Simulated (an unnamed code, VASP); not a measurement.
**Cross-check of AlAs between VASP and the unnamed code**

Aim: how closely do two programs agree when they are given the same cell, functional and k mesh? The cell is taken from a series of runs on this material, whose earlier steps may have relaxed, scaled, displaced or heated it; both programs get it as it stands.

Main program and level: unnamed code; plane waves, with VASP 6.6.1 beside it; PBE.

### Step 1. The structure

The structure is cubic, space group F-43m (No. 216). Conventional cell: a = 5.611 Å, b = 5.611 Å, c = 5.611 Å, α = 90.00°, β = 90.00°, γ = 90.00°. Nearest to Al lie 4 As at 2.43 Å. Nearest to As lie 4 Al at 2.43 Å. Farther neighbours are not listed.

### Step 2. The unnamed code: zone-centre phonons, PBE

The unnamed code runs on its PAW soft_1 files.

Second derivatives magnify differences that forces hide, and they need a tight electronic threshold.

The input, input.yaml:

```yaml
crystal:
  lattice:
    - [0.0, 2.8055535029, 2.8055535029]
    - [2.8055535029, 0.0, 2.8055535029]
    - [2.8055535029, 2.8055535029, 0.0]
  atoms:
    - { symbol: Al, position: [0.0, 0.0, 0.0] }
    - { symbol: As, position: [0.75, 0.75, 0.75] }
kpoints:
  mp_grid: { grid: [12, 12, 12] }
hamiltonian:
  xc: pbe
  pseudopotentials: { kind: paw, paw: { folder: soft_1 } }
scf:
  occupations: { method: fixed }
output:
  eigenvalues: true
phonons:
  method: dfpt
  dielectric: true
  rigid_motions: translations
```

Command:

```bash
> dft run input.yaml --threads 4 --pin off --max-ram 10240MiB --backend cpu --events-out ev --progress --plain --runs-dir out
```

Numbers of over 12 decimals in the logs are rounded to 6 here.

Log:

```text
Engine: dft, aarch64-unknown-linux-gnu
Pseudopotentials: kind: paw
Pseudopotential: Al, paw, valence charge 3, recommended cutoff 420 eV (normal), soft_1/Al.paw
Pseudopotential: As, paw, valence charge 15, recommended cutoff 420 eV (normal), soft_1/As.paw
Functional definition: PBE
  parameter kappa = 0.804
  parameter beta = 0.066725
  exchange = pbe_x(kappa = kappa, mu = beta*pi^2/3)
  correlation = pbe_c(beta = beta)
Crystal: 2 atoms, lattice volume = 44.166 Å³
Basis set: ecut = 420 eV, 869 PW (Γ), exchange–correlation on 54×54×54 points (8 copies of the dense FFT grid, shifted against one another)
Bands: 13, of which v1, the nominal top of the filled ones, is band 9 counted from 1 (8 counted from 0)
Symmetry: 24 space group operations
k-points: 280 of 1728 (irreducible under 4 space group operations, time reversal used)
Non-local potential: Al, projectors of the file, l = 0: 2, l = 1: 2, l = 2: 1
Non-local potential: As, projectors of the file, l = 0: 2, l = 1: 2, l = 2: 3, l = 3: 1
PAW form: soft (Blöchl's): semilocal exchange-correlation on the pseudo side does not see the compensation charge
PAW one-centre angular grid: Al, 110 points (default); XC on 64 Gauss nodes
PAW one-centre angular grid: As, 590 points (default); XC on 64 Gauss nodes
Initial density: superposition of atomic densities (chi_scale 0.1, normalization cell, long waves kept (reshape's long-wave potential 0.00 eV rms))
Initial wavefunctions: pseudopotential atomic-orbital guess
Functional: x = pbe(κ = 0.804, μ = 0.219515), c = pbe(β = 0.066725)
SCF iter   1: F=—  HF=-5394.721085 eV  |F-HF|=—  |Δ(HF+E_count)|=         —  Δρ=3.76e-2  dr2=6.92e-1  ethr=3.10e-3  ⟨swp⟩=4.5  Hψ=18627  notcnv=0  defer=460
preconditioner: auto → none  [insulator: Δε(μ)=1.773 eV  Ē_g=10.244 eV  n_scr=14 (ndim 8)  ℏωp=15.8 eV  f_vac=0.000  ε∞_Penn≈3.4]
SCF iter   2: F=—  HF=-5394.597528 eV  |F-HF|=—  |Δ(HF+E_count)|=   1.24e-1  Δρ=1.71e-2  dr2=9.57e-2  ethr=3.10e-3  ⟨swp⟩=2.1  Hψ=6603  notcnv=0  defer=507
SCF iter   3: F=—  HF=-5394.587437 eV  |F-HF|=—  |Δ(HF+E_count)|=   1.01e-2  Δρ=4.20e-3  dr2=8.84e-3  ethr=5.32e-4  ⟨swp⟩=3.0  Hψ=6745  notcnv=0  defer=511
SCF iter   4: F=—  HF=-5394.584659 eV  |F-HF|=—  |Δ(HF+E_count)|=   2.78e-3  Δρ=8.59e-4  dr2=1.70e-4  ethr=4.91e-5  ⟨swp⟩=2.0  Hψ=6742  notcnv=0  defer=540
SCF iter   5: F=—  HF=-5394.584708 eV  |F-HF|=—  |Δ(HF+E_count)|=   4.83e-5  Δρ=1.94e-4  dr2=6.46e-6  ethr=9.44e-7  ⟨swp⟩=2.1  Hψ=4992  notcnv=0  defer=548
SCF iter   6: F=—  HF=-5394.584713 eV  |F-HF|=—  |Δ(HF+E_count)|=   5.53e-6  Δρ=2.39e-5  dr2=1.24e-7  ethr=3.59e-8  ⟨swp⟩=2.0  Hψ=4391  notcnv=0  defer=1
SCF iter   7: F=—  HF=-5394.584714 eV  |F-HF|=—  |Δ(HF+E_count)|=   4.05e-7  Δρ=1.57e-6  dr2=1.22e-9  ethr=6.89e-10  ⟨swp⟩=2.0  Hψ=6160  notcnv=0
SCF iter   8: F=-5394.584714 eV  HF=-5394.584714 eV  |F-HF|=1.36e-11  |Δ(HF+E_count)|=   1.29e-9  Δρ=1.56e-7  dr2=8.57e-12  ethr=1.00e-12  ⟨swp⟩=7.9  Hψ=21995  notcnv=0
SCF 1 converged in 8 iterations: F = -5394.584714 eV  dr2 = 8.57e-12
  greatest PAW one-centre occupation: 0.999 electrons in one spin orbital (limit 2), on the As atom at site 1 (counted from 0), in its partial waves of l = 2
NSCF: frozen V_eff on 1 k-points
DFPT response loops at Γ: preconditioner auto → none (the input reference at scf.mixing.eps_inf says where Resta's filter doesn't serve); β = 0.50; Broyden in place of MSR1
── the response to a field inside a basis, on 12×12×12 k-points: an SCF that follows is theirs, and a resumed run solves both again ──
Bands: 10, of which v1, the nominal top of the filled ones, is band 9 counted from 1 (8 counted from 0)
k-points: 182 of 1728 (irreducible under 6 space group operations, time reversal used)
Initial density: handed on by an earlier stage of this run
Initial wavefunctions: pseudopotential atomic-orbital guess (no wavefunctions were taken with the density)
Eigensolver: Dense (182 Hₖ)
SCF iter   1: F=—  HF=-5394.583225 eV  |F-HF|=—  |Δ(HF+E_count)|=         —  Δρ=6.05e-5  dr2=6.12e-7  ethr=1.00e-1
preconditioner: auto → none  [insulator: Δε(μ)=1.495 eV  Ē_g=7.820 eV  n_scr=14 (ndim 8)  ℏωp=15.8 eV  f_vac=0.002  ε∞_Penn≈5.1]
SCF iter   2: F=—  HF=-5394.583225 eV  |F-HF|=—  |Δ(HF+E_count)|=   5.80e-7  Δρ=3.36e-5  dr2=2.12e-7  ethr=3.40e-9
SCF iter   3: F=-5394.583226 eV  HF=-5394.583226 eV  |F-HF|=1.06e-8  |Δ(HF+E_count)|=   2.86e-7  Δρ=7.32e-6  dr2=1.88e-8  ethr=1.18e-9
SCF 1 converged in 3 iterations: F = -5394.583226 eV  dr2 = 1.88e-8
DFPT response loops at Γ: mixed as the last ones told, above
SCF converged after 8 iterations
Free energy (F): -5394.584714 eV
Harris-Foulkes:  -5394.584714 eV  (|F-HF|=1.36e-11)
Internal energy: -5394.584714 eV  (E = F + TS)
E sigma→0 (E₀):  -5394.584714 eV
Fermi energy:    6.395174 eV
--- Per-component energies (eV) ---
  E_band       = -266.422010
  E_kinetic    = 121.751005
  E_local      = -2359.169969  (includes V_loc(G=0)·N_el)
  E_nonlocal   = -383.049143
  E_hartree    = 1286.837245
  E_xc         = -108.739179
  E_vxc        = -103.761961  (∫ρ·V_xc dr)
  E_paw        = -2482.981022  (= ΣΔE_a)
  E_vpaw       = -115.866603  (= ΣTr[D̂ρ^β])
  E_aug_tail   = -0.000011  (compensation charges beyond the density's cutoff)
  E_ewald      = -1469.233638
  E_smearing   = -0.000000  (= −TS)
  E_closure    = 0.000000  (closes the sum)
  Σ components = -5394.584714   (vs F -5394.584714, Δ=0.00e0)
--- Band table (eV; the first three rows and the last of 280) ---
  k-point 0: bands = [... 5 lower, -5.6167, 6.3952, 6.3952, 6.3952, 8.6633, 10.7462, 10.7462, 10.7462]
  k-point 1: bands = [... 5 lower, -5.5459, 5.6215, 6.3172, 6.3172, 9.1675, 10.8756, 10.8868, 10.8868]
  k-point 2: bands = [... 5 lower, -5.3398, 4.2878, 6.1272, 6.1272, 9.3671, 11.1901, 11.1901, 11.7224]
  k-point 279: bands = [... 5 lower, -3.5333, 1.2493, 3.1256, 3.4941, 10.7329, 12.1851, 12.2088, 12.4932]
--- Phonons (Γ-DFPT): 2 representative perturbations + reference, on 280 of 1728 k-points (Σ response iterations 7) ---
  k mesh reduced under 4 symmetry operations, with k and −k counted as one. Each operation leaves every solved perturbation unchanged. A smaller set is not considered because the run solves the response to a homogeneous field
  ASR residual: 9.949e-5 → 0.000e0 eV/Å²; symmetrization residual: 1.786e-6 eV/Å²
  ASR residual per site (eV/Å²): 1.18e-5 9.95e-5
  Γ frequencies (cm⁻¹): 0.00 0.00 0.00 370.69 370.69 370.69
  ε∞ (high-frequency dielectric tensor):
        9.147383     0.000000     0.000000
        0.000000     9.147383     0.000000
        0.000000     0.000000     9.147383
  ε⁰ (static dielectric tensor: ions relaxed, cell fixed):
       10.980489     0.000000    -0.000000
        0.000000    10.980489    -0.000000
       -0.000000    -0.000000    10.980489
  ε⁰ − ε∞ (ionic part):
        1.833106     0.000000    -0.000000
        0.000000     1.833106    -0.000000
       -0.000000    -0.000000     1.833106
  softest optical mode at Γ: 370.69 cm⁻¹; the repairs (sum rule, projections) moved no ω² at Γ by more than (0.68 cm⁻¹)²
  Born effective charges Z* (e; rows j = field, columns β = displacement):
    site 0:
         2.11775   -0.00000   -0.00000
         0.00000    2.11775   -0.00000
        -0.00000    0.00000    2.11775
    site 1:
        -2.11775    0.00000    0.00000
        -0.00000   -2.11775    0.00000
         0.00000   -0.00000   -2.11775
  Z* charge neutrality: 1.011e-4 e pre-enforcement
  solved inside a basis spanned on kpoints, on 12×12×12 k-points, its susceptibility summed on 16×16×16: ε∞ is read to err by 2.6e-2, Z* by 1.6e-2 e (field_mesh: kpoints solves on kpoints); Z* is corrected for what the basis lacks
  optical modes at Γ without the LO–TO term, one row a degenerate level:
      ω (cm⁻¹)  modes    IR ((D/Å)²/amu)
        370.69      3            15.6476
  optical modes at Γ + LO–TO along q̂ = [1.0000, 0.0000, 0.0000]:
      ω (cm⁻¹)  modes    IR ((D/Å)²/amu)
        370.69      2            10.4317
        406.13      1             5.2159
  optical modes at Γ + LO–TO along q̂ = [0.0000, 1.0000, 0.0000]:
      ω (cm⁻¹)  modes    IR ((D/Å)²/amu)
        370.69      2            10.4317
        406.13      1             5.2159
  optical modes at Γ + LO–TO along q̂ = [0.0000, 0.0000, 1.0000]:
      ω (cm⁻¹)  modes    IR ((D/Å)²/amu)
        370.69      2            10.4317
        406.13      1             5.2159
```

Run time: 35 s. Hardware: 4 threads of Arm Neoverse V1, shared host; peak memory 0.83 GiB.

The column dr2 measures how far the density is from self-consistency, as an energy; F and HF (Harris–Foulkes) agree once it is small.

(Part 1 of 2 ends here.)

[Lines on the potential files, build, host, timing and source positions are cut from VASP's logs without a mark.]

[Logs are printed without paths, hosts, clocks, repeated set-up lines and the standing remarks that a program may print on its own settings, such as how far it seeks lower states.]

[Hosts, paths, dates, database ids (printed as entryN), source tags and the programs' standing remarks are cut or masked in the printed files.]

[VASP runs that did not converge can be left out without a line of their own.]
